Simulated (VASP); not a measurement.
# B2W (P6_3/mmc) in VASP: a series of runs

The runs below take B2W through single point, with r2SCAN.

Everything below comes from runs of VASP 6.6.1. Logs are shortened: lines on timing, memory, paths and dates and some standing lists are left out, and cuts for length are marked.

## (1) The cell of the first run

Symmetry: P6_3/mmc, No. 194, hexagonal system. The conventional cell has a = 2.983 Å, b = 2.983 Å, c = 13.879 Å, α = 90.00°, β = 90.00°, γ = 120.00°. B (site symmetry 3m) has 3 B at 1.85 Å and 4 W at 2.25 to 2.33 Å within 2.5 Å. B (site symmetry -6m2) has 3 B at 1.72 Å and 6 W at 2.32 Å within 2.4 Å. B (site symmetry -6m2) has 3 B at 1.72 Å and 6 W at 2.32 Å within 2.4 Å. W (site symmetry 3m) has 10 B at 2.25 to 2.33 Å and 6 W at 2.98 Å within 3.0 Å.

## (2) Single point, r2SCAN

Input file POSCAR:

```
B2W
1.0
    2.9831000000      0.0000000000      0.0000000000
   -1.4915500000      2.5834403820      0.0000000000
    0.0000000000      0.0000000000     13.8790000000
B W
8 4
Direct
    0.3333333333      0.6666666667      0.9757000000
    0.6666666667      0.3333333333      0.4757000000
    0.3333333333      0.6666666667      0.5243000000
    0.6666666667      0.3333333333      0.0243000000
    0.3333333333      0.6666666667      0.7500000000
    0.6666666667      0.3333333333      0.2500000000
    0.0000000000      0.0000000000      0.2500000000
    0.0000000000      0.0000000000      0.7500000000
    0.3333333333      0.6666666667      0.1375900000
    0.6666666667      0.3333333333      0.6375900000
    0.3333333333      0.6666666667      0.3624100000
    0.6666666667      0.3333333333      0.8624100000
```

Input file INCAR.step1:

```
PREC     = Accurate       # precision mode
ENCUT    = 550            # plane-wave cutoff, eV
ISMEAR   = 0              # smearing method
SIGMA    = 0.1            # smearing width, eV
LREAL    = F              # projectors in reciprocal space
LASPH    = T              # aspherical terms in the spheres
NELM     = 120            # most SCF steps
NBANDS   = 52             # bands
GGA      = PE             # functional
ALGO     = Normal         # electronic algorithm
EDIFF    = 1E-5           # SCF threshold, eV
LWAVE    = T              # write WAVECAR
LCHARG   = F              # write CHGCAR
GGA_COMPAT= F
```

Input file INCAR.step2:

```
PREC     = Accurate       # precision mode
ENCUT    = 550            # plane-wave cutoff, eV
EDIFF    = 1E-6           # SCF threshold, eV
ISMEAR   = 0              # smearing method
SIGMA    = 0.1            # smearing width, eV
LREAL    = F              # projectors in reciprocal space
LASPH    = T              # aspherical terms in the spheres
NELM     = 120            # most SCF steps
ALGO     = Normal         # electronic algorithm
ISIF     = 2              # what is computed and relaxed
LWAVE    = F              # write WAVECAR
LCHARG   = F              # write CHGCAR
METAGGA  = R2SCAN         # meta-GGA
LMIXTAU  = T            
NBANDS   = 52             # bands
ISTART   = 1            
GGA_COMPAT= F
```

Input file KPOINTS:

```
Automatic mesh
0
Gamma
  9 9 2
```

Potentials or basis: VASP PAW PBE potentials, release 64 (B, W_sv).

Launch:

```bash
> cat potpaw_PBE.64/B/POTCAR potpaw_PBE.64/W_sv/POTCAR > POTCAR
> cp INCAR.step1 INCAR
> mpirun -np 1 vasp_std > vasp.out
> cp INCAR.step2 INCAR
> mpirun -np 1 vasp_std > vasp.out
```

OUTCAR:

```text
PREC = Accurate
   ENCUT = 550
   EDIFF = 1E-6
   ISMEAR = 0
   LREAL = F
   LASPH = T
   NELM = 120
   ISIF = 2
   METAGGA = R2SCAN
   ISTART = 1

 ion  position               nearest neighbor table
   1  0.333  0.667  0.976-   4 1.85   4 1.85   4 1.85   9 2.25  12 2.33  12 2.33  12 2.33
   2  0.667  0.333  0.476-   3 1.85   3 1.85   3 1.85  10 2.25  11 2.33  11 2.33  11 2.33
   3  0.333  0.667  0.524-   2 1.85   2 1.85   2 1.85  11 2.25  10 2.33  10 2.33  10 2.33
   4  0.667  0.333  0.024-   1 1.85   1 1.85   1 1.85  12 2.25   9 2.33   9 2.33   9 2.33
   5  0.333  0.667  0.750-   8 1.72   8 1.72   8 1.72  10 2.32  12 2.32  10 2.32  12 2.32  12 2.32
                            10 2.32
   6  0.667  0.333  0.250-   7 1.72   7 1.72   7 1.72  11 2.32   9 2.32  11 2.32   9 2.32  11 2.32
                             9 2.32
   7  0.000  0.000  0.250-   6 1.72   6 1.72   6 1.72  11 2.32   9 2.32   9 2.32  11 2.32   9 2.32
                            11 2.32
   8  0.000  0.000  0.750-   5 1.72   5 1.72   5 1.72  12 2.32  10 2.32  12 2.32  10 2.32  12 2.32
                            10 2.32
   9  0.333  0.667  0.138-   1 2.25   6 2.32   7 2.32   6 2.32   7 2.32   7 2.32   6 2.32   4 2.33
                             4 2.33   4 2.33  11 3.12
  10  0.667  0.333  0.638-   2 2.25   5 2.32   8 2.32   5 2.32   8 2.32   8 2.32   5 2.32   3 2.33
                             3 2.33   3 2.33  12 3.12
  11  0.333  0.667  0.362-   3 2.25   6 2.32   7 2.32   6 2.32   7 2.32   7 2.32   6 2.32   2 2.33
                             2 2.33   2 2.33   9 3.12
  12  0.667  0.333  0.862-   4 2.25   5 2.32   8 2.32   5 2.32   8 2.32   8 2.32   5 2.32   1 2.33
                             1 2.33   1 2.33  10 3.12

  LATTYP: Found a hexagonal cell.
 ALAT       =     2.9831000000
 C/A-ratio  =     4.6525426570

  Lattice vectors:

 A1 = (   2.9831000000,   0.0000000000,   0.0000000000)
 A2 = (  -1.4915500000,   2.5834403820,   0.0000000000)
 A3 = (   0.0000000000,   0.0000000000,  13.8790000000)

Analysis of symmetry for initial positions (statically):
=====================================================================
 Subroutine PRICEL returns:
 Original cell was already a primitive cell.

 Routine SETGRP: Setting up the symmetry group for a
 hexagonal supercell.

 Subroutine GETGRP returns: Found 24 space group operations
 (whereof 12 operations were pure point group operations)
 out of a pool of 24 trial point group operations.

The static configuration has the point symmetry D_3d.
 The point group associated with its full space group is D_6h.

Analysis of symmetry for dynamics (positions and initial velocities):
=====================================================================
 Subroutine PRICEL returns:
 Original cell was already a primitive cell.

 Routine SETGRP: Setting up the symmetry group for a
 hexagonal supercell.

 Subroutine GETGRP returns: Found 24 space group operations
 (whereof 12 operations were pure point group operations)
 out of a pool of 24 trial point group operations.

The dynamic configuration has the point symmetry D_3d.
 The point group associated with its full space group is D_6h.

 Subroutine INISYM returns: Found 24 space group operations
 (whereof 12 operations are pure point group operations),
 and found     1 'primitive' translations

----------------------------------------------------------------------------------------

                                     Primitive cell

  volume of cell :     106.9607

  direct lattice vectors                    reciprocal lattice vectors
     2.983100000  0.000000000  0.000000000     0.335221749  0.193540367  0.000000000
    -1.491550000  2.583440382  0.000000000     0.000000000  0.387080734  0.000000000
     0.000000000  0.000000000 13.879000000     0.000000000  0.000000000  0.072051301

  length of vectors
     2.983100000  2.983100000 13.879000000     0.387080734  0.387080734  0.072051301

  position of ions in fractional coordinates (direct lattice)
     0.333333333  0.666666667  0.975700000
     0.666666667  0.333333333  0.475700000
     0.333333333  0.666666667  0.524300000
     0.666666667  0.333333333  0.024300000
     0.333333333  0.666666667  0.750000000
     0.666666667  0.333333333  0.250000000
     0.000000000  0.000000000  0.250000000
     0.000000000  0.000000000  0.750000000
     0.333333333  0.666666667  0.137590000
     0.666666667  0.333333333  0.637590000
     0.333333333  0.666666667  0.362410000
     0.666666667  0.333333333  0.862410000

  ion indices of the primitive-cell ions
   primitive index   ion index
                 1           1
                 2           2
                 3           3
                 4           4
                 5           5
                 6           6
                 7           7
                 8           8
                 9           9
                10          10
                11          11
                12          12

----------------------------------------------------------------------------------------

 KPOINTS: Automatic mesh

Automatic generation of k-mesh.
 Grid dimensions read from file:
 generate k-points for:    9    9    2

 Generating k-lattice:

  Cartesian coordinates                     Fractional coordinates (reciprocal lattice)
     0.037246861  0.021504485  0.000000000     0.111111111  0.000000000  0.000000000
     0.000000000  0.043008970  0.000000000     0.000000000  0.111111111  0.000000000
     0.000000000  0.000000000  0.036025650     0.000000000  0.000000000  0.500000000

  Length of vectors
     0.043008970  0.043008970  0.036025650

  Shift w.r.t. Gamma in fractional coordinates (k-lattice)
     0.000000000  0.000000000  0.000000000

 Subroutine IBZKPT returns following result:
 ===========================================

 Found     24 irreducible k-points:

 Following reciprocal coordinates:
            Coordinates               Weight
  0.000000  0.000000  0.000000      1.000000
  0.111111 -0.000000  0.000000      6.000000
  0.222222 -0.000000  0.000000      6.000000
  0.333333 -0.000000  0.000000      6.000000
  0.444444 -0.000000  0.000000      6.000000
  0.111111  0.111111  0.000000      6.000000
[... 16 lines left out ...]
  0.333333  0.222222  0.500000     12.000000
  0.333333  0.333333  0.500000      2.000000
   k-points           NKPTS =     24   k-points in BZ     NKDIM =     24   number of bands    NBANDS=     52
   number of dos      NEDOS =    301   number of ions     NIONS =     12
   total plane-waves  NPLWV =  62208
   dimension x,y,z NGX =    24 NGY =   24 NGZ =  108
   dimension x,y,z NGXF=    48 NGYF=   48 NGZF=  216
   ions per type =               8   4
   NGX,Y,Z   is equivalent  to a cutoff of  13.38, 13.38, 12.94 a.u.
   NGXF,Y,Z  is equivalent  to a cutoff of  26.75, 26.75, 25.87 a.u.
 SYSTEM =  unknown system
   PREC   = accura    normal or accurate (medium, high low for compatibility)
   ISTART =      1    job   : 0-new  1-cont  2-samecut
   ICHARG =      0    charge: 1-file 2-atom 10-const
   ISPIN  =      1    spin polarized calculation?
   LNONCOLLINEAR =      F non collinear calculations
   LSORBIT =      F    spin-orbit coupling
   LASPH  =      T    aspherical Exc in radial PAW
   ENCUT  =  550.0 eV  40.42 Ry    6.36 a.u.   5.70  5.70 26.54*2*pi/ulx,y,z
   NELM   =    120;   NELMIN=  2; NELMDL=  0     # of ELM steps
   EDIFF  = 0.1E-05   stopping-criterion for ELM
   LREAL  =      F    real-space projection
   EDIFFG = 0.1E-04   stopping-criterion for IOM
   NSW    =      0    number of steps for IOM
   IBRION =     -1    ionic relax: 0-MD 1-quasi-New 2-CG
   NFREE  =      0    steps in history (QN), initial steepest desc. (CG)
   ISIF   =      2    stress and relaxation
   ISYM   =      2    0-nonsym 1-usesym 2-fastsym
   POTIM  = 0.5000    time-step for ionic-motion
   TEBEG  =    0.0;   TEEND  =   0.0 temperature during run
   PSTRESS=    0.0 pullay stress
   NELECT =      80.0000    total number of electrons
   NUPDOWN=      -1.0000    fix difference up-down
   EMIN   =  10.00;   EMAX   =-10.00  energy-range for DOS
   EFERMI =   0.00;   METHOD = LEGACY
   ISMEAR =     0;   SIGMA  =   0.10  broadening in eV -4-tet -1-fermi 0-gaus
   EFERMI_NEDOS =   21; number of points for ismear=-14 and -15
   IALGO  =     38    algorithm
   IMIX   =      4    mixing-type and parameters
     AMIX     =   0.40;   BMIX     =  1.00
     AMIX_MAG =   1.60;   BMIX_MAG =  1.00
  volume/ion in A,a.u.               =       8.91        60.15
  Fermi-wavevector in a.u.,A,eV,Ry     =   1.486038  2.808205 30.045881  2.208310
  Thomas-Fermi vector in A             =   2.599375
   LORBIT       =      0    0 simple, 1 ext, 2 COOP (PROOUT), +10 PAW based schemes
   METAGGA = R2SCAN    functional components
   LHFCALC =     F    Hartree Fock is set to
   AEXX    =    0.0000 exact exchange contribution
   IVDW    =     0    specifies the selected vdW correction
   LEPSILON=     F    determine dielectric tensor
   LRPA    =     F    only Hartree local field effects (RPA)
 non-spin polarized calculation
 Gauss-broadening in eV      SIGMA  =   0.10
  energy-cutoff  :      550.00
  volume of cell :      106.96
 maximum number of plane-waves:      3152
 NGX is ok and might be reduce to    24
   NGX = 11   NGY = 11   NGZ = 53

 number of electron      80.0000000 magnetization

 Free energy of the ion-electron system (eV)
  ---------------------------------------------------
  ext. energy  EPLUGINS =         0.00000000
  ---------------------------------------------------
  free energy    TOTEN  =      -267.88604160 eV

  energy without entropy =     -267.87662801  energy(sigma->0) =     -267.88133481

 E-fermi :  11.3642     XC(G=0): -14.5853

 val. band max:       11.3606478487   @ k =   0.1111  -0.0000   0.0000
 cond. band min:      11.4327703132   @ k =   0.3333  -0.0000   0.5000
 fundamental gap:      0.0721224645
 Fermi energy:        11.3642139326

 k-point     1 :       0.0000    0.0000    0.0000
  band No.  band energies     occupation
      1     -65.2597      2.00000
      2     -65.2595      2.00000
      3     -65.2522      2.00000
      4     -65.2521      2.00000
      5     -29.2103      2.00000
      6     -29.1929      2.00000
[... 44 lines left out ...]
     51      15.2266      0.00000
     52      15.2321      0.00000

 k-point     2 :       0.1111   -0.0000    0.0000
  band No.  band energies     occupation
      1     -65.2541      2.00000
      2     -65.2540      2.00000
      3     -65.2467      2.00000
      4     -65.2466      2.00000
      5     -29.1946      2.00000
      6     -29.1782      2.00000
[... 1202 lines left out ...]
 k-point    24 :       0.3333    0.3333    0.5000
  band No.  band energies     occupation
      1     -65.2063      2.00000
      2     -65.2063      2.00000
      3     -65.1991      2.00000
      4     -65.1991      2.00000
      5     -29.0758      2.00000
      6     -29.0758      2.00000
[... 44 lines left out ...]
     51      17.3614      0.00000
     52      17.3614      0.00000

------------------------ aborting loop because EDIFF is reached ----------------------------------------

  FORCE on cell =-STRESS in cart. coord.  units (eV):
  Direction    XX          YY          ZZ          XY          YZ          ZX
  --------------------------------------------------------------------------------------
  -------------------------------------------------------------------------------------
  Total        7.2801648      7.2801648      4.3171541      0.0000000      0.0000000     -0.0000000
  in kB      109.0504254    109.0504254     64.6671469      0.0000000      0.0000000     -0.0000000
  external PRESSURE =      94.2559992 kB  Pullay stress =       0.0000000 kB

 VOLUME and BASIS-vectors are now :
 -----------------------------------------------------------------------------
  energy-cutoff  :      550.00
  volume of cell :      106.96
      direct lattice vectors                 reciprocal lattice vectors
     2.983100000  0.000000000  0.000000000     0.335221749  0.193540367  0.000000000
    -1.491550000  2.583440382  0.000000000     0.000000000  0.387080734  0.000000000
     0.000000000  0.000000000 13.879000000     0.000000000  0.000000000  0.072051301

 POSITION                                       TOTAL-FORCE (eV/Angst)
 -----------------------------------------------------------------------------------
     -0.00000      1.72229     13.54174        -0.000000     -0.000000      0.356082
      1.49155      0.86115      6.60224        -0.000000     -0.000000      0.356082
     -0.00000      1.72229      7.27676        -0.000000      0.000000     -0.356082
      1.49155      0.86115      0.33726         0.000000      0.000000     -0.356082
     -0.00000      1.72229     10.40925         0.000000      0.000000      0.000000
      1.49155      0.86115      3.46975        -0.000000      0.000000      0.000000
      0.00000      0.00000      3.46975        -0.000000      0.000000      0.000000
      0.00000      0.00000     10.40925        -0.000000     -0.000000      0.000000
     -0.00000      1.72229      1.90961         0.000000      0.000000     -1.004422
      1.49155      0.86115      8.84911        -0.000000     -0.000000     -1.004422
     -0.00000      1.72229      5.02989         0.000000      0.000000      1.004422
      1.49155      0.86115     11.96939        -0.000000     -0.000000      1.004422
 -----------------------------------------------------------------------------------
    total drift:                               -0.000000      0.000000     -0.000000

  FREE ENERGIE OF THE ION-ELECTRON SYSTEM (eV)
  ---------------------------------------------------
  free  energy   TOTEN  =      -267.8860416027 eV

  energy  without entropy=     -267.8766280102  energy(sigma->0) =     -267.88133481
```

It took 14 min on 1 thread of Oxide Virtual Turin-like, shared host; peak memory 0.28 GiB.

What came out:

```yaml
Free_energy: -267.8860 eV
Pressure: 9.4 GPa
Largest_force: 1.004 eV/Å
Band_gap_on_the_k_mesh: zero (bands 40 and 41 overlap by 2.49 eV)
```

Forces in eV/Å, atoms in the order of the input:
```
B    0.000  0.000  0.356
B    0.000  0.000  0.356
B    0.000  0.000 -0.356
B    0.000  0.000 -0.356
B    0.000  0.000  0.000
B    0.000  0.000  0.000
B    0.000  0.000  0.000
B    0.000  0.000  0.000
W    0.000  0.000 -1.004
W    0.000  0.000 -1.004
W    0.000  0.000  1.004
W    0.000  0.000  1.004
```

Caveat: the cell stands under pressure; the PAW data sets were made with another functional, which shifts forces and pressure a little; spin-orbit coupling is left out, which moves the levels of the heavy elements.

[end of part 1 of 2]

The gap in the log of VASP goes by the Fermi energy; the results here count the filled bands.